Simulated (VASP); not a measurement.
# ZrSeS (P3m1) in VASP: notebook

Aim: see how the results for ZrSeS move with the level of theory and the settings. Levels: RPBE, LAK, LDA. Tasks: chemical shielding, core levels, equation of state.

Everything below comes from runs of VASP 6.6.1. Logs are shortened: lines on timing, memory, paths and dates and some standing lists are left out, and cuts for length are marked.

### Step 1. Starting point

Symmetry: P3m1, No. 156, trigonal system. Conventional cell: a = 3.750 Å, b = 3.750 Å, c = 6.235 Å, α = 90.00°, β = 90.00°, γ = 120.00°. Around Zr (site symmetry 3m) lie 3 S at 2.57 Å and 3 Se at 2.70 Å. Se (site symmetry 3m) is surrounded by 3 Zr at 2.70 Å. S (site symmetry 3m) has 3 Zr at 2.57 Å as nearest neighbours.

The cell comes from a database or a generator and needn't be the stable form of this composition.

### Step 2. Chemical shielding, RPBE

Input file INCAR:

```
PREC = Accurate
ENCUT = 500
EDIFF = 1E-8
ISMEAR = -5
SIGMA = 0.05
LREAL = False
LASPH = True
NELM = 60
ALGO = Normal
ISIF = 2
LWAVE = False
LCHARG = False
GGA = RP
LCHIMAG = True
DQ = 0.001
ICHIBARE = 1
LNMR_SYM_RED = True
```

Input file KPOINTS:

```
Automatic mesh
0
Gamma
  8 8 5
```

Input file POSCAR:

```
ZrSeS
1.0
    3.7500238339      0.0000000000      0.0000000000
   -1.8750119169      3.2476159049      0.0000000000
    0.0000000000      0.0000000000      6.2348208942
Zr Se S
1 1 1
Direct
    0.0000000000      0.0000000000      0.0125095500
    0.6666666667      0.3333333333      0.7533784300
    0.3333333333      0.6666666667      0.2341120300
```

Potentials or basis: VASP PAW PBE potentials, release 64 (Zr_sv, Se, S).

Started as:

```console
> cat potpaw_PBE.64/Zr_sv/POTCAR potpaw_PBE.64/Se/POTCAR potpaw_PBE.64/S/POTCAR > POTCAR
> mpirun -np 1 vasp_std > vasp.out
```

OUTCAR:

```text
PREC = Accurate
   ENCUT = 500
   EDIFF = 1E-8
   ISMEAR = -5
   LREAL = False
   LASPH = True
   NELM = 60
   ISIF = 2
   GGA = RP

 ion  position               nearest neighbor table
   1  0.000  0.000  0.013-   3 2.57   3 2.57   3 2.57   2 2.70   2 2.70   2 2.70
   2  0.667  0.333  0.753-   1 2.70   1 2.70   1 2.70
   3  0.333  0.667  0.234-   1 2.57   1 2.57   1 2.57

  LATTYP: Found a hexagonal cell.
 ALAT       =     3.7500238339
 C/A-ratio  =     1.6626083381

  Lattice vectors:

 A1 = (   3.7500238339,   0.0000000000,   0.0000000000)
 A2 = (  -1.8750119169,   3.2476159049,   0.0000000000)
 A3 = (   0.0000000000,   0.0000000000,   6.2348208942)

Analysis of symmetry for initial positions (statically):
=====================================================================
 Subroutine PRICEL returns:
 Original cell was already a primitive cell.

 Routine SETGRP: Setting up the symmetry group for a
 hexagonal supercell.

 Subroutine GETGRP returns: Found  6 space group operations
 (whereof  6 operations were pure point group operations)
 out of a pool of 24 trial point group operations.

The static configuration has the point symmetry C_3v.

Analysis of symmetry for dynamics (positions and initial velocities):
=====================================================================
 Subroutine PRICEL returns:
 Original cell was already a primitive cell.

 Routine SETGRP: Setting up the symmetry group for a
 hexagonal supercell.

 Subroutine GETGRP returns: Found  6 space group operations
 (whereof  6 operations were pure point group operations)
 out of a pool of 24 trial point group operations.

The dynamic configuration has the point symmetry C_3v.

 Subroutine INISYM returns: Found  6 space group operations
 (whereof  6 operations are pure point group operations),
 and found     1 'primitive' translations

----------------------------------------------------------------------------------------

                                     Primitive cell

  volume of cell :      75.9316

  direct lattice vectors                    reciprocal lattice vectors
     3.750023834  0.000000000  0.000000000     0.266664972  0.153959093  0.000000000
    -1.875011917  3.247615905  0.000000000     0.000000000  0.307918187  0.000000000
     0.000000000  0.000000000  6.234820894     0.000000000  0.000000000  0.160389531

  length of vectors
     3.750023834  3.750023834  6.234820894     0.307918187  0.307918187  0.160389531

  position of ions in fractional coordinates (direct lattice)
     0.000000000  0.000000000  0.012509550
     0.666666667  0.333333333  0.753378430
     0.333333333  0.666666667  0.234112030

  ion indices of the primitive-cell ions
   primitive index   ion index
                 1           1
                 2           2
                 3           3

----------------------------------------------------------------------------------------

 KPOINTS: Automatic mesh

Automatic generation of k-mesh.
 Grid dimensions read from file:
 generate k-points for:    8    8    5

 Generating k-lattice:

  Cartesian coordinates                     Fractional coordinates (reciprocal lattice)
     0.033333121  0.019244887  0.000000000     0.125000000  0.000000000  0.000000000
     0.000000000  0.038489773  0.000000000     0.000000000  0.125000000  0.000000000
     0.000000000  0.000000000  0.032077906     0.000000000  0.000000000  0.200000000

  Length of vectors
     0.038489773  0.038489773  0.032077906

  Shift w.r.t. Gamma in fractional coordinates (k-lattice)
     0.000000000  0.000000000  0.000000000

 TETIRR: Found    446 inequivalent tetrahedra from     1920

 Subroutine IBZKPT returns following result:
 ===========================================

 Found     40 irreducible k-points:

 Following reciprocal coordinates:
            Coordinates               Weight
  0.000000  0.000000  0.000000      1.000000
  0.125000 -0.000000  0.000000      6.000000
  0.250000 -0.000000  0.000000      6.000000
  0.375000  0.000000  0.000000      6.000000
  0.500000 -0.000000  0.000000      3.000000
  0.125000  0.125000  0.000000      6.000000
[... 16 lines left out ...]
 -0.125000  0.500000  0.200000     12.000000
  0.250000  0.250000  0.200000     12.000000
 [... further k-points ...]
   k-points           NKPTS =     40   k-points in BZ     NKDIM =     40   number of bands    NBANDS=     16
   number of dos      NEDOS =    301   number of ions     NIONS =      3
   total plane-waves  NPLWV =  37632
   dimension x,y,z NGX =    28 NGY =   28 NGZ =   48
   dimension x,y,z NGXF=    56 NGYF=   56 NGZF=   96
   ions per type =               1   1   1
   NGX,Y,Z   is equivalent  to a cutoff of  12.41, 12.41, 12.80 a.u.
   NGXF,Y,Z  is equivalent  to a cutoff of  24.83, 24.83, 25.60 a.u.
 SYSTEM =  unknown system
   PREC   = accura    normal or accurate (medium, high low for compatibility)
   ISTART =      0    job   : 0-new  1-cont  2-samecut
   ICHARG =      2    charge: 1-file 2-atom 10-const
   ISPIN  =      1    spin polarized calculation?
   LNONCOLLINEAR =      F non collinear calculations
   LSORBIT =      F    spin-orbit coupling
   LASPH  =      T    aspherical Exc in radial PAW
   ENCUT  =  500.0 eV  36.75 Ry    6.06 a.u.   6.84  6.84 11.37*2*pi/ulx,y,z
   NELM   =     60;   NELMIN=  2; NELMDL= -5     # of ELM steps
   EDIFF  = 0.1E-07   stopping-criterion for ELM
   LREAL  =      F    real-space projection
   EDIFFG = 0.1E-06   stopping-criterion for IOM
   NSW    =      0    number of steps for IOM
   IBRION =     -1    ionic relax: 0-MD 1-quasi-New 2-CG
   NFREE  =      0    steps in history (QN), initial steepest desc. (CG)
   ISIF   =      2    stress and relaxation
   ISYM   =      2    0-nonsym 1-usesym 2-fastsym
   POTIM  = 0.5000    time-step for ionic-motion
   TEBEG  =    0.0;   TEEND  =   0.0 temperature during run
   PSTRESS=    0.0 pullay stress
   NELECT =      24.0000    total number of electrons
   NUPDOWN=      -1.0000    fix difference up-down
   EMIN   =  10.00;   EMAX   =-10.00  energy-range for DOS
   EFERMI =   0.00;   METHOD = LEGACY
   ISMEAR =    -5;   SIGMA  =   0.05  broadening in eV -4-tet -1-fermi 0-gaus
   EFERMI_NEDOS =   21; number of points for ismear=-14 and -15
   IALGO  =     38    algorithm
   IMIX   =      4    mixing-type and parameters
     AMIX     =   0.40;   BMIX     =  1.00
     AMIX_MAG =   1.60;   BMIX_MAG =  1.00
  volume/ion in A,a.u.               =      25.31       170.80
  Fermi-wavevector in a.u.,A,eV,Ry     =   1.115161  2.107349 16.919997  1.243585
  Thomas-Fermi vector in A             =   2.251763
   LORBIT       =      0    0 simple, 1 ext, 2 COOP (PROOUT), +10 PAW based schemes
   GGA     = RP    functional components
   LHFCALC =     F    Hartree Fock is set to
   AEXX    =    0.0000 exact exchange contribution
   IVDW    =     0    specifies the selected vdW correction
   LEPSILON=     F    determine dielectric tensor
   LRPA    =     F    only Hartree local field effects (RPA)
 non-spin polarized calculation
 Fermi weights with tetrahedron method with Bloechl corrections
  energy-cutoff  :      500.00
  volume of cell :       75.93
 maximum number of plane-waves:      1943
 NGX is ok and might be reduce to    28
   NGX = 13   NGY = 13   NGZ = 23

 number of electron      23.9999998 magnetization

 Free energy of the ion-electron system (eV)
  ---------------------------------------------------
  ext. energy  EPLUGINS =         0.00000000
  ---------------------------------------------------
  free energy    TOTEN  =       -19.47420174 eV

  energy without entropy =      -19.47420174  energy(sigma->0) =      -19.47420174

 E-fermi :   4.2834     XC(G=0):  -9.0706

 val. band max:        4.1091835683   @ k =   0.0000   0.0000   0.0000
 cond. band min:       4.8662530573   @ k =   0.5000  -0.0000   0.4000
 fundamental gap:      0.7570694890
 Fermi energy:         4.2833896721

 k-point     1 :       0.0000    0.0000    0.0000
  band No.  band energies     occupation
      1     -45.2187      2.00000
      2     -23.2632      2.00000
      3     -23.1359      2.00000
      4     -23.1359      2.00000
      5      -8.7553      2.00000
      6      -7.5201      2.00000
[... 433 lines left out ...]
      3     -23.2242      2.00000
      4     -23.2139      2.00000
      5      -7.7457      2.00000
      6      -7.5628      2.00000
[... 8 lines left out ...]
     15       7.0902      0.00000
     16       8.3436      0.00000

 [... further k-points ...]

  FORCE on cell =-STRESS in cart. coord.  units (eV):
  Direction    XX          YY          ZZ          XY          YZ          ZX
  --------------------------------------------------------------------------------------
  -------------------------------------------------------------------------------------
  Total        1.0143980      1.0143980      1.5465604      0.0000000      0.0000000     -0.0000000
  in kB       21.4040659     21.4040659     32.6328343      0.0000000      0.0000000     -0.0000000
  external PRESSURE =      25.1469887 kB  Pullay stress =       0.0000000 kB

 VOLUME and BASIS-vectors are now :
 -----------------------------------------------------------------------------
  energy-cutoff  :      500.00
  volume of cell :       75.93
      direct lattice vectors                 reciprocal lattice vectors
     3.750023834  0.000000000  0.000000000     0.266664972  0.153959093  0.000000000
    -1.875011917  3.247615905  0.000000000     0.000000000  0.307918187  0.000000000
     0.000000000  0.000000000  6.234820894     0.000000000  0.000000000  0.160389531

 POSITION                                       TOTAL-FORCE (eV/Angst)
 -----------------------------------------------------------------------------------
      0.00000      0.00000      0.07799        -0.000000      0.000000      0.109924
      1.87501      1.08254      4.69718         0.000000     -0.000000     -0.222269
     -0.00000      2.16508      1.45965        -0.000000     -0.000000      0.112345
 -----------------------------------------------------------------------------------
    total drift:                               -0.000000      0.000000     -0.000110

  FREE ENERGIE OF THE ION-ELECTRON SYSTEM (eV)
  ---------------------------------------------------
  free  energy   TOTEN  =       -19.4742017449 eV

  energy  without entropy=      -19.4742017449  energy(sigma->0) =      -19.47420174

------------------------ aborting loop because EDIFF is reached ----------------------------------------

  Approximate magnetic susceptibility, pGv (10^-6 cm^3/mole)
     1        -43.878198         -0.000000          0.000000
     2         -0.000000        -43.666705          0.338140
     3         -0.000000         -2.278281       -155.741925
 -------------------------------------------------------------
  Approximate magnetic susceptibility, vGv (10^-6 cm^3/mole)
     1        -31.028256         -0.000000         -0.000000
     2         -0.000000        -30.709018         -0.020914
     3          0.000000          0.001559       -132.204500

         principal value                      axis
       (10^-6 cm^3/mole)           x,          y,          z
      --------------------------------------------------------
             -132.204501      0.0000      0.0001      1.0000
              -31.028256      1.0000      0.0000     -0.0000
              -30.709017     -0.0000      1.0000     -0.0001
 -------------------------------------------------------------

 -------------------------------------------------------------
  G=0 CONTRIBUTION TO CHEMICAL SHIELDING (field along BDIR)
  using pGv susceptibility, excluding core contribution
 -------------------------------------------------------------
   BDIR                X                 Y                 Z
 -------------------------------------------------------------
     1          8.038846          0.000000         -0.000000
     2          0.000000          8.000099         -0.061950
     3          0.000000          0.417400         28.533200
 -------------------------------------------------------------

  Core NMR properties

  typ  El   Core shielding (ppm)
 ----------------------------
    1  Zr    3672.1831178
    2  Se    2993.8190526
    3  S      979.9394389
 ----------------------------

  Core contribution to magnetic susceptibility:    -12.00  10^-6 cm^3/mole
 --------------------------------------------------------------------------

  CSA tensor (J. Mason, Solid State Nucl. Magn. Reson. 2, 285 (1993))
  for chemical shielding  (including the isotropic core contribution)

  BDIR labels direction of applied magnetic field (i.e. B0)
  For BDIR==1, B0 along x-axis, etc.
  Induced field listed along cartesian directions for each BDIR
 ------------------------------------------------------------------------------------------
                 EXCLUDING G=0 CONTRIBUTION              INCLUDING G=0 CONTRIBUTION
 ------------------------------------------------------------------------------------------
  ion  BDIR            X           Y           Z                X           Y           Z
          (   iso_shield        span        skew ) (   iso_shield        span        skew )
 ------------------------------------------------------------------------------------------
    1     1     777.5393     -0.0000      0.0000         787.7762     -0.0000     -0.0000
          2      -0.0000    777.3863      0.0227          -0.0000    787.5844     -0.0392
          3      -0.0000     -0.0133   1017.0378           0.0000      0.4041   1047.7690
          (     857.3211    239.6515      0.9987 ) (     874.3765    260.1849      0.9985 )
[... 6 lines left out ...]
    3     1     -58.4986     -0.0000     -0.0000         -48.2617     -0.0000     -0.0000
          2      -0.0000    -58.4988     -0.0347          -0.0000    -48.3007     -0.0966
          3       0.0000      0.0006    280.6287           0.0000      0.4180    311.3599
          (      54.5438    339.1275      1.0000 ) (      71.5991    359.6607      0.9998 )
 ------------------------------------------------------------------------------------------
  IF SPAN.EQ.0, THEN SKEW IS ILL-DEFINED
 ------------------------------------------------------------------------------------------
```

Wall time 20 min (1 thread of Intel Xeon 6975P-C (Granite Rapids), shared host); peak memory 0.77 GiB.

Chemical shielding (ppm):
| atom | isotropic | span | skew |
| --- | --- | --- | --- |
| 1 Zr | 874 | 260 | 1.00 |
| 2 Se | 837 | 892 | 1.00 |
| 3 S | 72 | 360 | 1.00 |

Caveat: the PAW data sets were made with another functional, which shifts forces and pressure a little; this functional lacks dispersion, which binds the layers, so the pressure and a relaxed spacing across them are unreliable.

(Continued in part 2 of 2.)
